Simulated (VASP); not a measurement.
# SrCa3 (Pm-3m) in VASP: further runs

The runs below take SrCa3 through single point, with r2SCAN.

Program: VASP 6.6.1. These are calculated values, not measurements. Logs are shortened: lines on timing, memory, paths and dates and some standing lists are left out, and cuts for length are marked.

### 1 The cell of the first run

The structure is cubic, space group Pm-3m (No. 221). The conventional cell has a = 5.717 Å, b = 5.717 Å, c = 5.717 Å, α = 90.00°, β = 90.00°, γ = 90.00°. Sr (site symmetry m-3m) has 12 Ca at 4.04 Å within 5.3 Å. Within 5.3 Å of Ca (site symmetry 4/mmm) lie 4 Sr at 4.04 Å and 8 Ca at 4.04 Å.

### 2 Single point, r2SCAN

The input, POSCAR:

```
SrCa3
1.0
    5.7167660000      0.0000000000      0.0000000000
    0.0000000000      5.7167660000      0.0000000000
    0.0000000000      0.0000000000      5.7167660000
Sr Ca
1 3
Direct
    0.0000000000      0.0000000000      0.0000000000
    0.0000000000      0.5000000000      0.5000000000
    0.5000000000      0.0000000000      0.5000000000
    0.5000000000      0.5000000000      0.0000000000
```

The input, INCAR.step1:

```
  PREC = Accurate
  ENCUT = 550
  ISMEAR = 0
  SIGMA = 0.15
  LREAL = F
  LASPH = T
  NELM = 120
  NBANDS = 28
  GGA = PE
  ALGO = Normal
  EDIFF = 1E-5
  LWAVE = T
  LCHARG = F
  GGA_COMPAT = F
```

The input, INCAR.step2:

```
  PREC = Accurate
  ENCUT = 550
  EDIFF = 1E-6
  ISMEAR = 0
  SIGMA = 0.15
  LREAL = F
  LASPH = T
  NELM = 120
  ALGO = Normal
  ISIF = 2
  LWAVE = F
  LCHARG = T
  METAGGA = R2SCAN
  LMIXTAU = T
  LELF = T
  LVHAR = T
  NBANDS = 28
  ISTART = 1
  GGA_COMPAT = F
```

The input, KPOINTS:

```
Automatic mesh
0
Gamma
  4 4 4
```

Potentials or basis: VASP PAW PBE potentials, release 64 (Sr_sv, Ca_sv).

Run with:

```
cat potpaw_PBE.64/Sr_sv/POTCAR potpaw_PBE.64/Ca_sv/POTCAR > POTCAR
cp INCAR.step1 INCAR
mpirun -np 1 vasp_std > vasp.out
cp INCAR.step2 INCAR
mpirun -np 1 vasp_std > vasp.out
```

OUTCAR:

```text
PREC = Accurate
   ENCUT = 550
   EDIFF = 1E-6
   ISMEAR = 0
   LREAL = F
   LASPH = T
   NELM = 120
   ISIF = 2
   METAGGA = R2SCAN
   ISTART = 1

 ion  position               nearest neighbor table
   1  0.000  0.000  0.000-   2 4.04   3 4.04   4 4.04   2 4.04   3 4.04   2 4.04   4 4.04   2 4.04
                             3 4.04   4 4.04   3 4.04   4 4.04
   2  0.000  0.500  0.500-   1 4.04   1 4.04   1 4.04   1 4.04
   3  0.500  0.000  0.500-   1 4.04   1 4.04   1 4.04   1 4.04
   4  0.500  0.500  0.000-   1 4.04   1 4.04   1 4.04   1 4.04

  LATTYP: Found a simple cubic cell.
 ALAT       =     5.7167660000

  Lattice vectors:

 A1 = (   5.7167660000,   0.0000000000,   0.0000000000)
 A2 = (   0.0000000000,   5.7167660000,   0.0000000000)
 A3 = (   0.0000000000,   0.0000000000,   5.7167660000)

Analysis of symmetry for initial positions (statically):
=====================================================================
 Subroutine PRICEL returns:
 Original cell was already a primitive cell.

 Routine SETGRP: Setting up the symmetry group for a
 simple cubic supercell.

 Subroutine GETGRP returns: Found 48 space group operations
 (whereof 48 operations were pure point group operations)
 out of a pool of 48 trial point group operations.

The static configuration has the point symmetry O_h .

Analysis of symmetry for dynamics (positions and initial velocities):
=====================================================================
 Subroutine PRICEL returns:
 Original cell was already a primitive cell.

 Routine SETGRP: Setting up the symmetry group for a
 simple cubic supercell.

 Subroutine GETGRP returns: Found 48 space group operations
 (whereof 48 operations were pure point group operations)
 out of a pool of 48 trial point group operations.

The dynamic configuration has the point symmetry O_h .

 Subroutine INISYM returns: Found 48 space group operations
 (whereof 48 operations are pure point group operations),
 and found     1 'primitive' translations

----------------------------------------------------------------------------------------

                                     Primitive cell

  volume of cell :     186.8320

  direct lattice vectors                    reciprocal lattice vectors
     5.716766000  0.000000000  0.000000000     0.174924074  0.000000000  0.000000000
     0.000000000  5.716766000  0.000000000     0.000000000  0.174924074  0.000000000
     0.000000000  0.000000000  5.716766000     0.000000000  0.000000000  0.174924074

  length of vectors
     5.716766000  5.716766000  5.716766000     0.174924074  0.174924074  0.174924074

  position of ions in fractional coordinates (direct lattice)
     0.000000000  0.000000000  0.000000000
     0.000000000  0.500000000  0.500000000
     0.500000000  0.000000000  0.500000000
     0.500000000  0.500000000  0.000000000

  ion indices of the primitive-cell ions
   primitive index   ion index
                 1           1
                 2           2
                 3           3
                 4           4

----------------------------------------------------------------------------------------

 KPOINTS: Automatic mesh

Automatic generation of k-mesh.
 Grid dimensions read from file:
 generate k-points for:    4    4    4

 Generating k-lattice:

  Cartesian coordinates                     Fractional coordinates (reciprocal lattice)
     0.043731019  0.000000000  0.000000000     0.250000000  0.000000000  0.000000000
     0.000000000  0.043731019  0.000000000     0.000000000  0.250000000  0.000000000
     0.000000000  0.000000000  0.043731019     0.000000000  0.000000000  0.250000000

  Length of vectors
     0.043731019  0.043731019  0.043731019

  Shift w.r.t. Gamma in fractional coordinates (k-lattice)
     0.000000000  0.000000000  0.000000000

 Subroutine IBZKPT returns following result:
 ===========================================

 Found     10 irreducible k-points:

 Following reciprocal coordinates:
            Coordinates               Weight
  0.000000  0.000000  0.000000      1.000000
  0.250000  0.000000  0.000000      6.000000
  0.500000  0.000000  0.000000      3.000000
  0.250000  0.250000  0.000000     12.000000
  0.500000  0.250000  0.000000     12.000000
  0.500000  0.500000  0.000000      3.000000
  0.250000  0.250000  0.250000      8.000000
  0.500000  0.250000  0.250000     12.000000
  0.500000  0.500000  0.250000      6.000000
  0.500000  0.500000  0.500000      1.000000
   k-points           NKPTS =     10   k-points in BZ     NKDIM =     10   number of bands    NBANDS=     28
   number of dos      NEDOS =    301   number of ions     NIONS =      4
   total plane-waves  NPLWV = 110592
   dimension x,y,z NGX =    48 NGY =   48 NGZ =   48
   dimension x,y,z NGXF=    96 NGYF=   96 NGZF=   96
   ions per type =               1   3
   NGX,Y,Z   is equivalent  to a cutoff of  13.96, 13.96, 13.96 a.u.
   NGXF,Y,Z  is equivalent  to a cutoff of  27.92, 27.92, 27.92 a.u.
 SYSTEM =  unknown system
   PREC   = accura    normal or accurate (medium, high low for compatibility)
   ISTART =      1    job   : 0-new  1-cont  2-samecut
   ICHARG =      0    charge: 1-file 2-atom 10-const
   ISPIN  =      1    spin polarized calculation?
   LNONCOLLINEAR =      F non collinear calculations
   LSORBIT =      F    spin-orbit coupling
   LASPH  =      T    aspherical Exc in radial PAW
   ENCUT  =  550.0 eV  40.42 Ry    6.36 a.u.  10.93 10.93 10.93*2*pi/ulx,y,z
   NELM   =    120;   NELMIN=  2; NELMDL=  0     # of ELM steps
   EDIFF  = 0.1E-05   stopping-criterion for ELM
   LREAL  =      F    real-space projection
   EDIFFG = 0.1E-04   stopping-criterion for IOM
   NSW    =      0    number of steps for IOM
   IBRION =     -1    ionic relax: 0-MD 1-quasi-New 2-CG
   NFREE  =      0    steps in history (QN), initial steepest desc. (CG)
   ISIF   =      2    stress and relaxation
   ISYM   =      2    0-nonsym 1-usesym 2-fastsym
   POTIM  = 0.5000    time-step for ionic-motion
   TEBEG  =    0.0;   TEEND  =   0.0 temperature during run
   PSTRESS=    0.0 pullay stress
   NELECT =      40.0000    total number of electrons
   NUPDOWN=      -1.0000    fix difference up-down
   EMIN   =  10.00;   EMAX   =-10.00  energy-range for DOS
   EFERMI =   0.00;   METHOD = LEGACY
   ISMEAR =     0;   SIGMA  =   0.15  broadening in eV -4-tet -1-fermi 0-gaus
   EFERMI_NEDOS =   21; number of points for ismear=-14 and -15
   IALGO  =     38    algorithm
   IMIX   =      4    mixing-type and parameters
     AMIX     =   0.40;   BMIX     =  1.00
     AMIX_MAG =   1.60;   BMIX_MAG =  1.00
  volume/ion in A,a.u.               =      46.71       315.20
  Fermi-wavevector in a.u.,A,eV,Ry     =   0.979365  1.850731 13.050097  0.959155
  Thomas-Fermi vector in A             =   2.110212
   LORBIT       =      0    0 simple, 1 ext, 2 COOP (PROOUT), +10 PAW based schemes
   METAGGA = R2SCAN    functional components
   LHFCALC =     F    Hartree Fock is set to
   AEXX    =    0.0000 exact exchange contribution
   IVDW    =     0    specifies the selected vdW correction
   LEPSILON=     F    determine dielectric tensor
   LRPA    =     F    only Hartree local field effects (RPA)
 non-spin polarized calculation
 Gauss-broadening in eV      SIGMA  =   0.15
  energy-cutoff  :      550.00
  volume of cell :      186.83
 maximum number of plane-waves:      5520
 NGX is ok and might be reduce to    48
   NGX = 21   NGY = 21   NGZ = 21

 number of electron      39.9999994 magnetization

 Free energy of the ion-electron system (eV)
  ---------------------------------------------------
  ext. energy  EPLUGINS =         0.00000000
  ---------------------------------------------------
  free energy    TOTEN  =       -36.19278421 eV

  energy without entropy =      -36.13269939  energy(sigma->0) =      -36.16274180

 E-fermi :   1.7023     XC(G=0):  -8.0058

 val. band max:        1.6596754244   @ k =   0.5000   0.2500   0.2500
 cond. band min:       1.7104674158   @ k =   0.2500   0.0000   0.0000
 fundamental gap:      0.0507919914
 Fermi energy:         1.7022752924

 k-point     1 :       0.0000    0.0000    0.0000
  band No.  band energies     occupation
      1     -42.2334      2.00000
      2     -42.2244      2.00000
      3     -42.2244      2.00000
      4     -35.9329      2.00000
      5     -22.3573      2.00000
      6     -22.3573      2.00000
[... 20 lines left out ...]
     27       4.3778      0.00000
     28       4.3778      0.00000

 k-point     2 :       0.2500    0.0000    0.0000
  band No.  band energies     occupation
      1     -42.2323      2.00000
      2     -42.2255      2.00000
      3     -42.2244      2.00000
      4     -35.9328      2.00000
      5     -22.3516      2.00000
      6     -22.3516      2.00000
[... 20 lines left out ...]
     27       3.9973      0.00000
     28       4.5144      0.00000

 k-point     3 :       0.5000    0.0000    0.0000
  band No.  band energies     occupation
      1     -42.2304      2.00000
      2     -42.2274      2.00000
      3     -42.2244      2.00000
      4     -35.9328      2.00000
      5     -22.3440      2.00000
      6     -22.3440      2.00000
[... 20 lines left out ...]
     27       4.1210      0.00000
     28       4.2526      0.00000

 k-point     4 :       0.2500    0.2500    0.0000
  band No.  band energies     occupation
      1     -42.2313      2.00000
      2     -42.2259      2.00000
      3     -42.2251      2.00000
      4     -35.9328      2.00000
      5     -22.3540      2.00000
      6     -22.3457      2.00000
[... 20 lines left out ...]
     27       3.6969      0.00000
     28       4.4047      0.00000

 k-point     5 :       0.5000    0.2500    0.0000
  band No.  band energies     occupation
      1     -42.2295      2.00000
      2     -42.2274      2.00000
      3     -42.2253      2.00000
      4     -35.9328      2.00000
      5     -22.3456      2.00000
      6     -22.3444      2.00000
[... 20 lines left out ...]
     27       3.8864      0.00000
     28       3.9778      0.00000

 k-point     6 :       0.5000    0.5000    0.0000
  band No.  band energies     occupation
      1     -42.2274      2.00000
      2     -42.2274      2.00000
      3     -42.2274      2.00000
      4     -35.9328      2.00000
      5     -22.3528      2.00000
      6     -22.3470      2.00000
[... 20 lines left out ...]
     27       3.3388      0.00000
     28       3.3752      0.00000

 k-point     7 :       0.2500    0.2500    0.2500
  band No.  band energies     occupation
      1     -42.2304      2.00000
      2     -42.2259      2.00000
      3     -42.2259      2.00000
      4     -35.9328      2.00000
      5     -22.3607      2.00000
      6     -22.3401      2.00000
[... 20 lines left out ...]
     27       3.3745      0.00000
     28       4.5094      0.00000

 k-point     8 :       0.5000    0.2500    0.2500
  band No.  band energies     occupation
      1     -42.2289      2.00000
      2     -42.2274      2.00000
      3     -42.2259      2.00000
      4     -35.9328      2.00000
      5     -22.3592      2.00000
      6     -22.3455      2.00000
[... 20 lines left out ...]
     27       4.0352      0.00000
     28       4.1502      0.00000

 k-point     9 :       0.5000    0.5000    0.2500
  band No.  band energies     occupation
      1     -42.2274      2.00000
      2     -42.2274      2.00000
      3     -42.2274      2.00000
      4     -35.9327      2.00000
      5     -22.3648      2.00000
      6     -22.3531      2.00000
[... 20 lines left out ...]
     27       3.9424      0.00000
     28       4.0240      0.00000

 k-point    10 :       0.5000    0.5000    0.5000
  band No.  band energies     occupation
      1     -42.2274      2.00000
      2     -42.2274      2.00000
      3     -42.2274      2.00000
      4     -35.9327      2.00000
      5     -22.3759      2.00000
      6     -22.3535      2.00000
[... 20 lines left out ...]
     27       4.1486      0.00000
     28       4.2633      0.00000

------------------------ aborting loop because EDIFF is reached ----------------------------------------

  FORCE on cell =-STRESS in cart. coord.  units (eV):
  Direction    XX          YY          ZZ          XY          YZ          ZX
  --------------------------------------------------------------------------------------
  -------------------------------------------------------------------------------------
  Total        0.0477040      0.0477040      0.0477040      0.0000000     -0.0000000      0.0000000
  in kB        0.4090853      0.4090853      0.4090853      0.0000000     -0.0000000      0.0000000
  external PRESSURE =       0.4090853 kB  Pullay stress =       0.0000000 kB

 VOLUME and BASIS-vectors are now :
 -----------------------------------------------------------------------------
  energy-cutoff  :      550.00
  volume of cell :      186.83
      direct lattice vectors                 reciprocal lattice vectors
     5.716766000  0.000000000  0.000000000     0.174924074  0.000000000  0.000000000
     0.000000000  5.716766000  0.000000000     0.000000000  0.174924074  0.000000000
     0.000000000  0.000000000  5.716766000     0.000000000  0.000000000  0.174924074

 POSITION                                       TOTAL-FORCE (eV/Angst)
 -----------------------------------------------------------------------------------
      0.00000      0.00000      0.00000         0.000000      0.000000      0.000000
      0.00000      2.85838      2.85838         0.000000      0.000000      0.000000
      2.85838      0.00000      2.85838         0.000000      0.000000      0.000000
      2.85838      2.85838      0.00000         0.000000      0.000000      0.000000
 -----------------------------------------------------------------------------------
    total drift:                                0.000000      0.000000     -0.000000

  FREE ENERGIE OF THE ION-ELECTRON SYSTEM (eV)
  ---------------------------------------------------
  free  energy   TOTEN  =       -36.1927842090 eV

  energy  without entropy=      -36.1326993927  energy(sigma->0) =      -36.16274180
```

Run time: 3.7 min. Hardware: 1 thread of Intel Xeon 8481C, shared host; peak memory 0.39 GiB.

Results:

```yaml
Free_energy: -36.1928 eV
Pressure: 0.0 GPa
Band_gap_on_the_k_mesh: zero (bands 20 and 21 overlap by 0.76 eV)
```

Caveat: the PAW data sets were made with another functional, which shifts forces and pressure a little.

(Continued in part 2 of 2.)

The gap in the log of VASP goes by the Fermi energy; the results here count the filled bands.